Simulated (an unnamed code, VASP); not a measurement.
# Cross-check of BaTe between VASP and the unnamed code, part 3 of 3

Aim: how closely do two programs agree when they are given the same cell, functional and k mesh? The cell is taken from a series of VASP runs on this material, whose earlier steps may have relaxed, scaled or displaced it; both programs get it as it stands.

VASP 6.6.1 and the unnamed code.

So far: Set-up; the unnamed code: zone-centre phonons, LDA; VASP: zone-centre phonons, LDA; Comparison.

### Step 5. The unnamed code: relaxation of cell and atoms, r2SCAN

Level of this step: the unnamed code beside VASP: Kohn-Sham DFT, plane waves, r2SCAN (unnamed code).

The relaxed volume is the usual yardstick between codes: its relative difference is about their pressure difference at one cell divided by the bulk modulus. The cell compared in this pair holds 88.99 Å³, against 79.51 Å³ for the pair before.

The cell is taken from a series of VASP runs on this material, whose earlier steps may have relaxed, scaled or displaced it; both programs get it as it stands.

The input, input.yaml:

```yaml
crystal:
  lattice:
    - [0.0, 3.543519199, 3.543519199]
    - [3.543519199, 0.0, 3.543519199]
    - [3.543519199, 3.543519199, 0.0]
  atoms:
    - { symbol: Ba, position: [0.0, 0.0, 0.0] }
    - { symbol: Te, position: [0.5, 0.5, 0.5] }
hamiltonian:
  xc: r2scan
  pseudopotentials: { kind: paw }
kpoints:
  mp_grid: { grid: [6, 6, 6] }
scf:
  occupations: { method: gaussian, width: 0.03 }
relax:
  f_tol: 0.01
  max_steps: 60
  cell: { stress_tol: 0.05 }
output:
  forces: true
  stress: true
  write_density: true
  write_potential: true
  elf: true
  volumetric_format: npy
```

The run is started by

```sh
$ dft run input.yaml --threads 4 --pin off --max-ram 9216MiB --backend cpu --events-out ev --progress --plain --runs-dir out
```

Numbers of over 12 decimals in the logs are rounded to 6 here.

Output:

```text
[...]
Crystal: 2 atoms, lattice volume = 88.989 Å³
Basis set: ecut = 500 eV, 2229 PW (Γ), exchange–correlation on 160×160×160 points (64 copies of the dense FFT grid, shifted against one another)
Bands: 17, of which v1, the nominal top of the filled ones, is band 13 counted from 1 (12 counted from 0)
Symmetry: 48 space group operations
[...]
k-points: 16 of 216
[...]
--- Relaxed structure (2 steps of the walk, 2 accepted, 1 SCFs on fresh bases) ---
  F+E_penalty+E_count = -12963.52534857 eV   max|allowed force component| = 1.006e-29 eV/Å   (the final SCF, on the basis selected at the relaxed cell)
  cell:  # Å, volume = 88.1095 Å³
    - [0, 3.531812, 3.531812]
    - [3.531812, 0, 3.531812]
    - [3.531812, 3.531812, 0]
  atoms:
    - { symbol: Ba, position: [0, 0, 0] }
    - { symbol: Te, position: [0.5, 0.5, 0.5] }
[key lines of the parts left out:]
SCF converged after 5 iterations
Free energy (F): -12963.525349 eV
Fermi energy:    6.898543 eV
P = ⅓ Tr σ = -0.0050 GPa (-0.050 kbar)
```

The job ended after 4.2 s (4 threads of Arm Neoverse V2, shared host; peak memory 0.66 GiB).

### Step 6. VASP: relaxation of cell and atoms, r2SCAN

The same cell, functional, mesh and smearing now go to VASP, with its own data sets and cutoff.

The input, INCAR:

```
SYSTEM = BaTe
PREC = Accurate
ENCUT = 500
EDIFF = 1E-07
NELM = 100
ISMEAR = 0
SIGMA = 0.03
LREAL = .FALSE.
ALGO = Normal
METAGGA = R2SCAN
LASPH = .TRUE.
NBANDS = 14
LORBIT = 11
LWAVE = .FALSE.
LCHARG = .FALSE.
KPAR = 4
IBRION = 2
NSW = 50
ISIF = 3
EDIFFG = -0.002
```

The input, POSCAR:

```
BaTe
1.0
    0.0000000000      3.5435191990      3.5435191990
    3.5435191990      0.0000000000      3.5435191990
    3.5435191990      3.5435191990      0.0000000000
Ba Te
1 1
Direct
    0.0000000000      0.0000000000      0.0000000000
    0.5000000000      0.5000000000      0.5000000000
```

The input, KPOINTS:

```
Automatic mesh
0
Gamma
6 6 6
0 0 0
```

Potentials, in the order of the species: Ba_sv and Te (PBE family, release 64).

The run is started by

```sh
$ mpirun -np 4 vasp_std
```

Output:

```text
[banner, memory and clock lines left out]
running    4 mpi-ranks, on    1 nodes
[...]
|                                                                             |
|               ----> ADVICE to this user running VASP <----                  |
|                                                                             |
|     You enforced a specific xc type in the INCAR file but a different       |
|     [... a line on the potential file left out ...]
|     I HOPE YOU KNOW WHAT YOU ARE DOING!                                     |
|                                                                             |

 LDA part: xc-table for (None), standard interpolation
 POSCAR, INCAR and KPOINTS ok, starting setup
[...]
entering main loop
       N       E                     dE             d eps       ncg     rms          rms(c)
DAV:   1     0.345196235353E+02    0.34520E+02   -0.61991E+03   448   0.938E+02
DAV:   2    -0.539774821491E+02   -0.88497E+02   -0.81353E+02   592   0.165E+02
DAV:   3    -0.592480335262E+02   -0.52706E+01   -0.52360E+01   592   0.438E+01
DAV:   4    -0.594114924249E+02   -0.16346E+00   -0.16335E+00   580   0.728E+00
[...]
DAV:  11    -0.560290557347E+02   -0.79694E-04   -0.12576E-04   466   0.916E-02    0.196E-02
DAV:  12    -0.560290560745E+02   -0.33986E-06   -0.44835E-06   600   0.159E-02    0.796E-03
DAV:  13    -0.560290561446E+02   -0.70012E-07   -0.71947E-07   544   0.594E-03
   1 F= -.56029056E+02 E0= -.56029056E+02  d E =-.560291E+02
[...]
reached required accuracy - stopping structural energy minimisation
```

Hardware: 4 MPI ranks of AMD EPYC 7R43 (Zen 3), shared host.

Parts of OUTCAR (step 6):

```text
  Total        0.0021626      0.0021626      0.0021626      0.0000000      0.0000000      0.0000000
  in kB        0.0389358      0.0389358      0.0389358      0.0000000      0.0000000      0.0000000
  external PRESSURE =       0.0389358 kB  Pullay stress =       0.0000000 kB

 POSITION                                       TOTAL-FORCE (eV/Angst)
 -----------------------------------------------------------------------------------
      0.00000      0.00000      0.00000         0.000000      0.000000      0.000000
      3.54352      3.54352      3.54352        -0.000000     -0.000000     -0.000000
 -----------------------------------------------------------------------------------
    total drift:                                0.000000     -0.000000     -0.000000

  FREE ENERGIE OF THE ION-ELECTRON SYSTEM (eV)
  ---------------------------------------------------
  free  energy   TOTEN  =       -56.0290561446 eV

  energy  without entropy=      -56.0290561446  energy(sigma->0) =      -56.02905614

 reached required accuracy - stopping structural energy minimisation

[... 3 further parts left out ...]
[key lines of the parts left out:]
E-fermi :   2.0300
```

### Step 7. Differences

What differs besides the data sets and the points named for the pairs above, as far as they apply: VASP keeps PBE cores, the unnamed code makes them for the functional; both relaxations stop at a tolerance, which leaves soft axes loose, and VASP keeps its plane-wave basis; the unnamed code adds a Pulay correction to the stress that steers its cell, VASP none. Total energies have different zeros and are not compared.

Both answers:

| quantity | unnamed code | VASP | difference |
| --- | --- | --- | --- |
| volume (Å³) | 88.11 | 88.99 | -0.99 % |
| edge a after relaxation, in the typed setting (Å) | 4.995 | 5.011 | -0.33 % |

The walks stopped with 0.00 GPa left in the unnamed code and 0.00 GPa in VASP; each walk ends within a tolerance, so the volume difference is uncertain by about these residues over the bulk modulus, most in soft cells.

### Step 8. What came out

```yaml
r_m_s_difference_of_the_optical_zone_centre_modes_each_program_s_sorted_by_frequency_zone_centre_phonons_lda: 3.0 cm⁻¹
difference_in_eps_infinity_xx_zone_centre_phonons_lda: -3.0 %
difference_in_volume_relaxation_of_cell_and_atoms_r2scan: -0.99 %
```

**Reading.** The difference in volume is -0.99 % (relaxation of cell and atoms, r2SCAN), within the 1.2 % picked in this series as the mark of a large difference, as far as the stopping tolerances let one tell. Among the rows given in per cent, the largest difference of the zone-centre phonons, LDA pair is in ε∞ xx, -3.0 %; the dielectric tensor converges slowly with the mesh, which the unnamed code refines and VASP takes as typed. Such differences can come from data sets, numerical settings and the points named under the comparisons, not from the functional's error against experiment.

[Lines on the potential files, build, host, timing and source positions are cut from VASP's logs without a mark.]

[Logs are printed without paths, hosts, clocks, repeated set-up lines and the standing remarks that a program may print on its own settings, such as how far it seeks lower states.]

[Hosts, paths, dates, database ids (printed as entryN), source tags and the programs' standing remarks are cut or masked in the printed files.]
